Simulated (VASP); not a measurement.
# Sc4Hg11 (a cell with a defect) in VASP: notebook

The runs below take Sc4Hg11 (a cell with a defect) through single point, with PBE.

Everything below comes from runs of VASP 6.6.1. Logs are shortened: lines on timing, memory, paths and dates and some standing lists are left out, and cuts for length are marked.

**1. The crystal as given**

The cell holds a defect, 15 atoms: a = 6.325 Å, b = 6.325 Å, c = 9.458 Å, α = 90.00°, β = 90.00°, γ = 120.00°.

**2. Single point, PBE**

The input, INCAR:

```
ALGO = Fast
EDIFF = 1E-6
ENCUT = 520
GGA = PE
ISIF = 2
ISMEAR = 0
LASPH = True
LCHARG = True
LELF = True
LREAL = Auto
LVHAR = True
LWAVE = False
NBANDS = 101
NELM = 100
PREC = Accurate
SIGMA = 0.1
```

The input, KPOINTS:

```
k-points
0
Gamma
  3 3 2
```

The input, POSCAR:

```
Sc4Hg11
1.0
    6.3245860000      0.0000000000      0.0000000000
   -3.1622930000      5.4772560000      0.0000000000
    0.0000000000      0.0000000000      9.4575840000
Hg Sc
11 4
Direct
    0.8882760933      0.7357618486      0.1247609326
    0.1884996867      0.8401307151      0.3749703941
    0.1705737931      0.3165983113      0.3572909318
    0.7994159180      0.1838462544      0.1247599810
    0.6630658522      0.8329848011      0.3752484778
    0.8399312156      0.6653457498      0.6247576548
    0.1884922077      0.8401170221      0.8745498850
    0.3404609207      0.1732155663      0.6247617785
    0.1705831021      0.3165944772      0.8922348456
    0.8369281669      0.1790014927      0.6247599810
    0.6630733342      0.8329902783      0.8742716956
    0.3350245877      0.6661001421      0.1247605097
    0.6624282165      0.3506832618      0.3666077933
    0.3362098338      0.6512752006      0.6247605097
    0.6624331669      0.3506839921      0.8829116400
```

Potentials or basis: VASP PAW PBE potentials, release 64 (Hg, Sc_sv).

Started as:

```
$ cat potpaw_PBE.64/Hg/POTCAR potpaw_PBE.64/Sc_sv/POTCAR > POTCAR
$ mpirun -np 1 vasp_std > vasp.out
```

OUTCAR:

```text
EDIFF = 1E-6
   ENCUT = 520
   GGA = PE
   ISIF = 2
   ISMEAR = 0
   LASPH = True
   LREAL = Auto
   NELM = 100
   PREC = Accurate

 ion  position               nearest neighbor table
   1  0.888  0.736  0.125-   7 2.90   2 2.90   5 2.98  11 2.98  12 3.07  13 3.12  15 3.12   4 3.15
                             4 3.25  12 3.30   9 3.87   3 3.87
   2  0.188  0.840  0.375-   1 2.90  12 2.95   8 2.99  14 3.00   5 3.02   6 3.04   3 3.08  13 3.12
                            13 3.22   3 3.26   5 3.30
   3  0.171  0.317  0.357-  12 2.92  13 3.01   4 3.01   8 3.06   2 3.08  14 3.12  10 3.13   5 3.14
                             5 3.20   2 3.26  13 3.33   1 3.87
   4  0.799  0.184  0.125-  15 2.83  13 2.83   3 3.01   9 3.01  11 3.06   5 3.06  12 3.12   1 3.15
                            12 3.23   1 3.25
   5  0.663  0.833  0.375-  14 2.96  12 2.97   1 2.98   6 3.02   2 3.02  10 3.03  13 3.05   4 3.06
                             3 3.14   3 3.20  13 3.28   2 3.30
   6  0.840  0.665  0.625-  13 2.99  15 2.99   5 3.02  11 3.02   2 3.04   7 3.04  10 3.07   8 3.14
                            14 3.14  14 3.18   8 3.19  10 3.26
   7  0.188  0.840  0.875-   1 2.90  12 2.95   8 2.99  14 3.00  11 3.02   6 3.04   9 3.08  15 3.12
                            15 3.22   9 3.26  11 3.30
   8  0.340  0.173  0.625-   2 2.99   7 2.99  15 3.01  13 3.01  14 3.04   9 3.06   3 3.06  10 3.12
                             6 3.14   6 3.19  10 3.20  14 3.29
   9  0.171  0.317  0.892-  12 2.92  15 3.01   4 3.01   8 3.06   7 3.08  14 3.12  10 3.13  11 3.14
                            11 3.20   7 3.26  15 3.33   1 3.87
  10  0.837  0.179  0.625-  11 3.03   5 3.03   6 3.07  14 3.08  15 3.09  13 3.09   8 3.12   3 3.13
                             9 3.13   8 3.20  14 3.26   6 3.26
  11  0.663  0.833  0.874-  14 2.96  12 2.97   1 2.98   6 3.02   7 3.02  10 3.03  15 3.05   4 3.06
                             9 3.14   9 3.20  15 3.28   7 3.30
  12  0.335  0.666  0.125-   9 2.92   3 2.92   7 2.95   2 2.95   5 2.97  11 2.97   1 3.07   4 3.12
                             4 3.23   1 3.30
  13  0.662  0.351  0.367-   4 2.83   6 2.99   3 3.01   8 3.01   5 3.05  10 3.09   1 3.12   2 3.12
                             2 3.22   5 3.28   3 3.33
  14  0.336  0.651  0.625-   5 2.96  11 2.96   7 3.00   2 3.00   8 3.04  10 3.08   3 3.12   9 3.12
                             6 3.14   6 3.18  10 3.26   8 3.29
  15  0.662  0.351  0.883-   4 2.83   6 2.99   9 3.01   8 3.01  11 3.05  10 3.09   1 3.12   7 3.12
                             7 3.22  11 3.28   9 3.33

  LATTYP: Found a hexagonal cell.
 ALAT       =     6.3245860000
 C/A-ratio  =     1.4953680763

  Lattice vectors:

 A1 = (   6.3245860000,   0.0000000000,   0.0000000000)
 A2 = (  -3.1622930000,   5.4772560000,   0.0000000000)
 A3 = (   0.0000000000,   0.0000000000,   9.4575840000)

Analysis of symmetry for initial positions (statically):
=====================================================================
 Subroutine PRICEL returns:
 Original cell was already a primitive cell.

 Routine SETGRP: Setting up the symmetry group for a
 hexagonal supercell.

 Subroutine GETGRP returns: Found  1 space group operations
 (whereof  1 operations were pure point group operations)
 out of a pool of 24 trial point group operations.

The static configuration has the point symmetry C_1 .

Analysis of symmetry for dynamics (positions and initial velocities):
=====================================================================
 Subroutine PRICEL returns:
 Original cell was already a primitive cell.

 Routine SETGRP: Setting up the symmetry group for a
 hexagonal supercell.

 Subroutine GETGRP returns: Found  1 space group operations
 (whereof  1 operations were pure point group operations)
 out of a pool of 24 trial point group operations.

The dynamic configuration has the point symmetry C_1 .

 Subroutine INISYM returns: Found  1 space group operations
 (whereof  1 operations are pure point group operations),
 and found     1 'primitive' translations

----------------------------------------------------------------------------------------

                                     Primitive cell

  volume of cell :     327.6237

  direct lattice vectors                    reciprocal lattice vectors
     6.324586000  0.000000000  0.000000000     0.158113116  0.091286586  0.000000000
    -3.162293000  5.477256000  0.000000000     0.000000000  0.182573172  0.000000000
     0.000000000  0.000000000  9.457584000     0.000000000  0.000000000  0.105735249

  length of vectors
[... 64 lines left out ...]
            Coordinates               Weight
  0.000000  0.000000  0.000000      1.000000
  0.333333 -0.000000  0.000000      2.000000
  0.000000  0.333333  0.000000      2.000000
 -0.333333  0.333333  0.000000      2.000000
  0.333333  0.333333  0.000000      2.000000
  0.000000  0.000000  0.500000      1.000000
  0.333333 -0.000000  0.500000      2.000000
  0.000000  0.333333  0.500000      2.000000
 -0.333333  0.333333  0.500000      2.000000
  0.333333  0.333333  0.500000      2.000000
   k-points           NKPTS =     10   k-points in BZ     NKDIM =     10   number of bands    NBANDS=    101
   number of dos      NEDOS =    301   number of ions     NIONS =     15
   total plane-waves  NPLWV = 161280
   dimension x,y,z NGX =    48 NGY =   48 NGZ =   70
   dimension x,y,z NGXF=    96 NGYF=   96 NGZF=  140
   ions per type =              11   4
   NGX,Y,Z   is equivalent  to a cutoff of  12.62, 12.62, 12.30 a.u.
   NGXF,Y,Z  is equivalent  to a cutoff of  25.23, 25.23, 24.61 a.u.
 SYSTEM =  unknown system
   PREC   = accura    normal or accurate (medium, high low for compatibility)
   ISTART =      0    job   : 0-new  1-cont  2-samecut
   ICHARG =      2    charge: 1-file 2-atom 10-const
   ISPIN  =      1    spin polarized calculation?
   LNONCOLLINEAR =      F non collinear calculations
   LSORBIT =      F    spin-orbit coupling
   LASPH  =      T    aspherical Exc in radial PAW
   ENCUT  =  520.0 eV  38.22 Ry    6.18 a.u.  11.76 11.76 17.58*2*pi/ulx,y,z
   NELM   =    100;   NELMIN=  2; NELMDL= -5     # of ELM steps
   EDIFF  = 0.1E-05   stopping-criterion for ELM
   LREAL  =      T    real-space projection
   EDIFFG = 0.1E-04   stopping-criterion for IOM
   NSW    =      0    number of steps for IOM
   IBRION =     -1    ionic relax: 0-MD 1-quasi-New 2-CG
   NFREE  =      0    steps in history (QN), initial steepest desc. (CG)
   ISIF   =      2    stress and relaxation
   ISYM   =      2    0-nonsym 1-usesym 2-fastsym
   POTIM  = 0.5000    time-step for ionic-motion
   TEBEG  =    0.0;   TEEND  =   0.0 temperature during run
   PSTRESS=    0.0 pullay stress
   NELECT =     176.0000    total number of electrons
   NUPDOWN=      -1.0000    fix difference up-down
   EMIN   =  10.00;   EMAX   =-10.00  energy-range for DOS
   EFERMI =   0.00;   METHOD = LEGACY
   ISMEAR =     0;   SIGMA  =   0.10  broadening in eV -4-tet -1-fermi 0-gaus
   EFERMI_NEDOS =   21; number of points for ismear=-14 and -15
   IALGO  =     68    algorithm
   IMIX   =      4    mixing-type and parameters
     AMIX     =   0.40;   BMIX     =  1.00
     AMIX_MAG =   1.60;   BMIX_MAG =  1.00
  volume/ion in A,a.u.               =      21.84       147.39
  Fermi-wavevector in a.u.,A,eV,Ry     =   1.330824  2.514893 24.097174  1.771092
  Thomas-Fermi vector in A             =   2.459882
   LORBIT       =      0    0 simple, 1 ext, 2 COOP (PROOUT), +10 PAW based schemes
   GGA     = PE    functional components
   LHFCALC =     F    Hartree Fock is set to
   AEXX    =    0.0000 exact exchange contribution
   IVDW    =     0    specifies the selected vdW correction
   LEPSILON=     F    determine dielectric tensor
   LRPA    =     F    only Hartree local field effects (RPA)
 non-spin polarized calculation
 RMM-DIIS sequential band-by-band and
 Gauss-broadening in eV      SIGMA  =   0.10
  energy-cutoff  :      520.00
  volume of cell :      327.62
 maximum number of plane-waves:      8856
   NGX = 23   NGY = 23   NGZ = 35

 number of electron     175.9999997 magnetization

 Free energy of the ion-electron system (eV)
  ---------------------------------------------------
  ext. energy  EPLUGINS =         0.00000000
  ---------------------------------------------------
  free energy    TOTEN  =       -29.73277541 eV

  energy without entropy =      -29.67785861  energy(sigma->0) =      -29.70531701

 E-fermi :   4.0256     XC(G=0): -11.0160

 val. band max:        4.0239389099   @ k =   0.0000   0.3333   0.0000
 cond. band min:       4.0519393332   @ k =   0.0000   0.0000   0.5000
 fundamental gap:      0.0280004233
 Fermi energy:         4.0256287701

 k-point     1 :       0.0000    0.0000    0.0000
  band No.  band energies     occupation
      1     -46.2364      2.00000
      2     -46.2314      2.00000
      3     -46.2300      2.00000
      4     -46.2300      2.00000
      5     -24.9316      2.00000
      6     -24.9312      2.00000
[... 1019 lines left out ...]
     99       5.7226      0.00000
    100       5.8694      0.00000
 [bands above 100 left out]

------------------------ aborting loop because EDIFF is reached ----------------------------------------

  FORCE on cell =-STRESS in cart. coord.  units (eV):
  Direction    XX          YY          ZZ          XY          YZ          ZX
  --------------------------------------------------------------------------------------
  -------------------------------------------------------------------------------------
  Total        6.8499132      7.2986072      9.8930157     -0.4451446     -0.0004872     -0.0042595
  in kB       33.4981099     35.6923565     48.3797845     -2.1768891     -0.0023827     -0.0208302
  external PRESSURE =      39.1900836 kB  Pullay stress =       0.0000000 kB

 VOLUME and BASIS-vectors are now :
 -----------------------------------------------------------------------------
  energy-cutoff  :      520.00
  volume of cell :      327.62
      direct lattice vectors                 reciprocal lattice vectors
     6.324586000  0.000000000  0.000000000     0.158113116  0.091286586  0.000000000
    -3.162293000  5.477256000  0.000000000     0.000000000  0.182573172  0.000000000
     0.000000000  0.000000000  9.457584000     0.000000000  0.000000000  0.105735249

 POSITION                                       TOTAL-FORCE (eV/Angst)
 -----------------------------------------------------------------------------------
      3.29128      4.02996      1.17994        -0.150416     -0.427339      0.001745
     -1.46456      4.60161      3.54631        -0.021177      0.071173     -0.072505
      0.07763      1.73409      3.37911         0.032416      0.024589     -0.008591
      4.47460      1.00697      1.17993         0.051088     -0.041552     -0.000098
      1.55948      4.56247      3.54894        -0.022197      0.039131      0.064565
      3.20820      3.64427      5.90870         0.031511      0.036791      0.000131
     -1.46456      4.60154      8.27113        -0.020939      0.071589      0.072286
      1.60552      0.94875      5.90874         0.013069      0.022162      0.000111
      0.07770      1.73407      8.43839         0.032373      0.023597      0.007817
      4.72717      0.98044      5.90872         0.016294      0.051858      0.000267
      1.55951      4.56250      8.26850        -0.022668      0.039636     -0.064087
      0.01249      3.64840      1.17993         0.026362      0.010401     -0.000061
      3.08062      1.92078      3.46722         0.037170      0.017172     -0.013561
      0.06686      3.56720      5.90873        -0.040409      0.042957     -0.000778
      3.08065      1.92079      8.35021         0.037521      0.017835      0.012758
 -----------------------------------------------------------------------------------
    total drift:                               -0.001972      0.003959      0.005118

  FREE ENERGIE OF THE ION-ELECTRON SYSTEM (eV)
  ---------------------------------------------------
  free  energy   TOTEN  =       -29.7327754096 eV

  energy  without entropy=      -29.6778586129  energy(sigma->0) =      -29.70531701
```

Wall time 8.9 min (1 thread of Intel Xeon Platinum 8488C (Sapphire Rapids), shared host); peak memory 0.51 GiB.

Results:

```yaml
Free_energy: -29.7328 eV
Pressure: 3.9 GPa
Largest_force: 0.453 eV/Å
Band_gap_on_the_k_mesh: none (metal or under the smearing width)
```

Forces on the atoms (eV/Å):
```
Hg  -0.150 -0.427  0.002
Hg  -0.021  0.071 -0.073
Hg   0.032  0.025 -0.009
Hg   0.051 -0.042  0.000
Hg  -0.022  0.039  0.065
Hg   0.032  0.037  0.000
Hg  -0.021  0.072  0.072
Hg   0.013  0.022  0.000
Hg   0.032  0.024  0.008
Hg   0.016  0.052  0.000
Hg  -0.023  0.040 -0.064
Sc   0.026  0.010  0.000
Sc   0.037  0.017 -0.014
Sc  -0.040  0.043 -0.001
Sc   0.038  0.018  0.013
```

Caveat: the k mesh is coarse (spacing up to 0.38 Å⁻¹), so the values aren't converged. The run has no spin-orbit coupling, so splittings on Hg are missing.

(Continued in part 2 of 2.)
